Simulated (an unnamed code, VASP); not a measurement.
# Si24HO48 (start site: H_i (8-fold void)) in two plane-wave programs, part 2 of 2

Aim: how closely do two programs agree when they are given the same cell, functional and k mesh? Of the first pair: The structure shown is the start of the unnamed-code relaxation below; VASP solves that cell, so the two are compared at the walk's first step.

VASP 6.6.1 and the unnamed code.

So far. Step 3 (VASP: single point, HSE06, start cell, pair 1): The run ends at a pressure of -2.50 GPa, with forces up to 0.30 eV/Å.

### 4. Comparison

Known differences besides the potentials themselves: exact exchange at q = 0 is treated differently, which shows on coarse meshes; VASP keeps PBE cores, the unnamed code makes them for the functional; fixed occupations in the unnamed code, narrow Gaussian smearing in VASP; the cutoff is 420 eV in the unnamed code and 520 eV in VASP (PREC = Accurate, projectors in real space); VASP takes a coarser grid for exact exchange (PRECFOCK = Fast). Total energies have different zeros and are not compared.

Forces on 9 of the 73 atoms, those with the largest forces and the largest differences (eV/Å; atoms numbered as in POSCAR):

```csv
atom,"unnamed code x, y, z","VASP x, y, z"
O25,"0.225, -0.028, -0.109","0.247, -0.041, -0.127"
O26,"-0.122, -0.204, -0.109","-0.140, -0.221, -0.123"
O33,"-0.117, 0.174, -0.176","-0.125, 0.195, -0.192"
O35,"-0.092, -0.203, 0.133","-0.098, -0.223, 0.145"
O38,"-0.120, -0.184, -0.128","-0.133, -0.202, -0.142"
O52,"0.235, 0.001, 0.113","0.259, 0.008, 0.127"
O54,"-0.088, 0.191, 0.170","-0.101, 0.208, 0.184"
O59,"-0.082, -0.213, 0.108","-0.083, -0.238, 0.125"
O70,"0.208, 0.011, 0.125","0.233, 0.017, 0.140"
```

The forces differ by 14 meV/Å r.m.s., which is 10.4 % of the r.m.s. force of 0.130 eV/Å (both taken over all components). Moments aren't recorded for both runs of this pair, so they may hold unlike magnetic states.

### 5. The unnamed code: relaxation, HSE06

This run makes the geometry at which the two programs are then compared.

The structure compared here is the end of the unnamed-code relaxation.

This is the run of step 2 again, met here at its other cell.

### 6. VASP: single point, HSE06, relaxed atoms in a fixed cell, pair 2

The same cell, functional and mesh now go to VASP, with its own data sets.

The run reads the wave functions of an earlier VASP run, which isn't shown here.

INCAR

```
SYSTEM = Si24HO48
PREC = Accurate
ENCUT = 520
EDIFF = 1E-06
NELM = 100
ISMEAR = 0
SIGMA = 0.01
LREAL = Auto
ALGO = Normal
LHFCALC = .TRUE.
AEXX = 0.25
GGA = PE
HFSCREEN = 0.208
LASPH = .TRUE.
NBANDS = 243
ISPIN = 2
MAGMOM = -0 -0 0 -0 -0 -0 -0 0 -0 -0 0 0 0 0 -0 0 -0 -0 0 -0 0 0 0 0 0.02 0.01 -0 0.02 0 0 0 0 0.02 0 0 0 -0 0 0 -0 0 0 0 0 0 0 0 0 0 -0 0 0.01 0 0.02 0 0 0 0 0.02 -0 0 0.02 0 0 0 0 0 0 0 0 -0 0 0.74
PRECFOCK = Fast
LORBIT = 11
LWAVE = .FALSE.
LCHARG = .FALSE.
ISIF = 2
NUPDOWN = 1
```

POSCAR

```
Si24HO48
1.0
    9.8964740185      0.0000000009      0.0000000000
   -4.9482369985      8.5705979009      0.0000000000
    0.0000000000      0.0000000000     10.8824821600
Si O H
24 48 1
Direct
    0.9985028498      0.2355409076      0.1647537593
    0.2632826622      0.2628052795      0.0018207523
    0.2400086350      0.9988044486      0.3346547157
    0.0018428288      0.2372118182      0.6697099206
    0.2657354307      0.2654655559      0.5011203438
    0.2360402431      0.0016716653      0.8323958243
    0.0009829681      0.7383391447      0.1681088084
    0.2633267616      0.7649704545      0.9995817370
    0.2351997907      0.4998450726      0.3317282302
    0.9993684876      0.7375421100      0.6663532770
    0.2628250194      0.7607428962      0.5010060953
    0.2366846115      0.4994214790      0.8367344428
    0.5009038248      0.2339511398      0.1663416449
    0.7636553107      0.2628988944      0.9977220644
    0.7346122920      0.9999028648      0.3333389677
    0.5008915810      0.2399231001      0.6678684546
    0.7651452671      0.2648162992      0.5027306830
    0.7370714150      0.9996850550      0.8326408593
    0.4994561917      0.7392054224      0.1665861293
    0.7643104154      0.7657978769      0.0020664424
    0.7375325411      0.4980895195      0.3334520804
    0.4994404049      0.7332097043      0.6681142919
    0.7603354710      0.7589657264      0.4998026569
    0.7370295004      0.5018148664      0.8348732543
    0.0758256981      0.3718819016      0.2667171812
    0.2915773522      0.4223661247      0.4354849472
    0.1297630676      0.2041621223      0.1061875029
    0.2146717923      0.1307929428      0.3986984896
    0.4232272436      0.2908920889      0.0632452639
    0.3704741833      0.0734884533      0.2281904422
    0.0762059588      0.3670942384      0.7763841617
    0.2931108147      0.4246788632      0.9427340175
    0.1356219282      0.2114170890      0.6083566515
    0.2072613180      0.1324137949      0.8952736843
    0.4274210822      0.2996940285      0.5634650748
    0.3685027915      0.0788304724      0.7276320320
    0.0778142319      0.8695520825      0.2739919363
    0.2964494692      0.9218524210      0.4384694725
    0.1318217577      0.7098574349      0.1051247006
    0.2039987171      0.6280469871      0.3961832456
    0.4241233179      0.7945377968      0.0603460806
    0.3689193614      0.5787349432      0.2281966130
    0.0757148877      0.8714876799      0.7701627683
    0.2920489049      0.9243206761      0.9365364805
    0.1304199683      0.7075922046      0.6056235055
    0.2065497187      0.6310358773      0.8959410027
    0.4218700352      0.7872716218      0.5629202054
    0.3691366622      0.5740722725      0.7316805373
    0.5784838339      0.3655688428      0.2715451090
    0.7963502582      0.4242256546      0.4382854255
    0.6311938805      0.2051029041      0.1027677252
    0.7087739575      0.1309695795      0.3989653420
    0.9241287307      0.2910518259      0.0580835869
    0.8647310642      0.0759594981      0.2261046717
    0.5762326578      0.3705881287      0.7741078779
    0.7938032241      0.4246498126      0.9385096621
    0.6314185449      0.2099758985      0.6062567542
    0.7072338969      0.1317248466      0.8917265021
    0.9245143856      0.2962242259      0.5677475251
    0.8705909813      0.0745665773      0.7282739887
    0.5729290024      0.8724450362      0.2709907127
    0.7856587078      0.9162912431      0.4357708554
    0.6318392983      0.7104920206      0.1068235659
    0.7039216285      0.6255898861      0.3959762994
    0.9246332128      0.7959410318      0.0643050248
    0.8699357858      0.5773289038      0.2288309190
    0.5771319882      0.8678163184      0.7712179800
    0.7930976751      0.9253227666      0.9391900129
    0.6298525528      0.7031573466      0.6062553795
    0.7083092186      0.6324412742      0.8979239230
    0.9225288541      0.7919242362      0.5604777453
    0.8685364085      0.5782133741      0.7293323390
    0.0001625112      0.1694100613      0.4172344220
```

KPOINTS

```
Automatic mesh
0
Gamma
1 1 1
0 0 0
```

The projector-augmented-wave data sets are Si, O and H (PBE family, release 64).

Started as:

```bash
> export OMP_NUM_THREADS=3
> mpirun -np 1 vasp_gam
```

Numbers of over 12 decimals in the logs are rounded to 6 here.

The program printed:

```text
[... set-up lines as in an earlier step ...]
 entering main loop
       N       E                     dE             d eps       ncg     rms          rms(c)
DAV:   1    -0.701050649759E+03   -0.70105E+03   -0.11477E+01  1112   0.864E+00    0.159E+01
DAV:   2    -0.701142023111E+03   -0.91373E-01   -0.44048E-01  1128   0.138E+00    0.115E+01
DAV:   3    -0.701106429249E+03    0.35594E-01   -0.38096E-02  1152   0.388E-01    0.693E+00
DAV:   4    -0.701098541681E+03    0.78876E-02   -0.13061E-02  1112   0.207E-01    0.396E+00
[...]
DAV:  11    -0.701095187510E+03   -0.13215E-05   -0.17601E-06   728   0.417E-03    0.760E-02
DAV:  12    -0.701095188851E+03   -0.13416E-05   -0.85205E-07   704   0.302E-03    0.427E-02
DAV:  13    -0.701095189781E+03   -0.93013E-06   -0.30799E-07   664   0.178E-03
   1 F= -.70109519E+03 E0= -.70109519E+03  d E =-.326390E-16  mag=     1.0000
```

Hardware: 1 × NVIDIA H100 80GB HBM3 (shared with other runs) with 1 MPI rank × 3 threads of AMD EPYC 7R13 (Zen 3), shared host.

Parts of OUTCAR (step 6):

```text
  Total        3.6474861      3.9651679      4.6710023     -0.3179132      0.3957870      0.6793164
  in kB        6.3311800      6.8826010      8.1077639     -0.5518227      0.6869934      1.1791338
  external PRESSURE =       7.1071816 kB  Pullay stress =       0.0000000 kB

 POSITION                                       TOTAL-FORCE (eV/Angst)
 -----------------------------------------------------------------------------------
      8.71615      2.01873      1.79293         0.005865     -0.014858      0.001103
      1.30515      2.25240      0.01981         0.009555      0.013259      0.000167
     -2.56708      8.56035      3.64187        -0.013089      0.000819      0.001748
     -1.15554      2.03305      7.28811         0.010329     -0.012918     -0.000545
      1.31626      2.27520      5.45343         0.006830      0.015961     -0.003460
      2.32769      0.01433      9.05853        -0.017338      0.000966     -0.001219
[...]
-1.08886      5.38274      4.31146         0.024613      0.004732      0.012725
      0.26576      6.80966      0.65672        -0.005344     -0.018800      0.014181
      0.78728      4.96010      2.48335        -0.017595      0.019481      0.015380
     -3.56302      7.46917      8.38128         0.024839     -0.006689     -0.015709
     -1.68350      7.92198     10.19184        -0.016335     -0.017582     -0.015567
     -2.21064      6.06449      6.59069        -0.005368      0.021858     -0.016303
     -1.07840      5.40835      9.75006         0.024256      0.005660      0.015845
[...]
-----------------------------------------------------------------------------------
    total drift:                                0.010002      0.004776      0.033170

  FREE ENERGIE OF THE ION-ELECTRON SYSTEM (eV)
  ---------------------------------------------------
  free  energy   TOTEN  =      -701.0951897814 eV

  energy  without entropy=     -701.0951897814  energy(sigma->0) =     -701.09518978

 magnetization (x)
# of ion       s       p       d       tot
------------------------------------------
    1       -0.000  -0.000   0.000  -0.001
    2       -0.000  -0.000   0.000  -0.000
    3        0.000   0.001   0.000   0.001
    4       -0.000  -0.000   0.000  -0.001
    5       -0.001  -0.002   0.000  -0.002
    6        0.000  -0.000   0.000   0.000
    7       -0.000  -0.000   0.000  -0.000
    8        0.000  -0.000   0.000   0.000
    9       -0.000  -0.000   0.000  -0.000
   10       -0.000  -0.000   0.000  -0.000
   11        0.000   0.000   0.000   0.000
   12        0.000  -0.000   0.000   0.000
   13        0.000   0.000   0.000   0.000
[...]
--------------------------------------------------
tot          0.397   0.123   0.000   0.521

[... 1 part as in an earlier step ...]

[... 2 further parts left out ...]
[key lines of the parts left out:]
E-fermi :  -0.2809
```

The run ends at a pressure of 0.71 GPa, with forces up to 0.033 eV/Å.

### 7. Comparison

What differs besides the data sets and the points named for the pairs above, as far as they apply: site moments are counted in spheres of each program's own size. Total energies have different zeros and are not compared.

Compared:

```
                             quantity  unnamed  VASP  difference
total moment, fixed by the input (μB)    1.00  1.00        0.00
                   moment on H73 (μB)    0.74  0.39       +0.36
```

The largest component of a force difference here is 27 meV/Å. The total moments and the pattern agree; the site moments differ because the programs count them in spheres of different size.

### 8. What came out

```
r.m.s. force difference (single point, HSE06, start cell, pair 1)                    : 14 meV/Å
r.m.s. force difference (single point, HSE06, relaxed atoms in a fixed cell, pair 2) : 14 meV/Å
```

What this shows: The r.m.s. force difference is 14 meV/Å (single point, HSE06, relaxed atoms in a fixed cell, pair 2), beyond the 12 meV/Å picked in this series as the mark of a large difference. What causes the difference of the single point, HSE06, start cell, pair 1 pair stays open here. What causes the difference of the single point, HSE06, relaxed atoms in a fixed cell, pair 2 pair stays open here. Such differences can come from data sets, numerical settings and the points named under the comparisons, not from the functional's error against experiment.

[Lines on the potential files, build, host, timing and source positions are cut from VASP's logs without a mark.]

[Logs are printed without paths, hosts, clocks, repeated set-up lines and the standing remarks that a program may print on its own settings, such as how far it seeks lower states.]

[Hosts, paths, dates, database ids (printed as entryN), source tags and the programs' standing remarks are cut or masked in the printed files.]

[VASP runs that did not converge can be left out without a line of their own.]
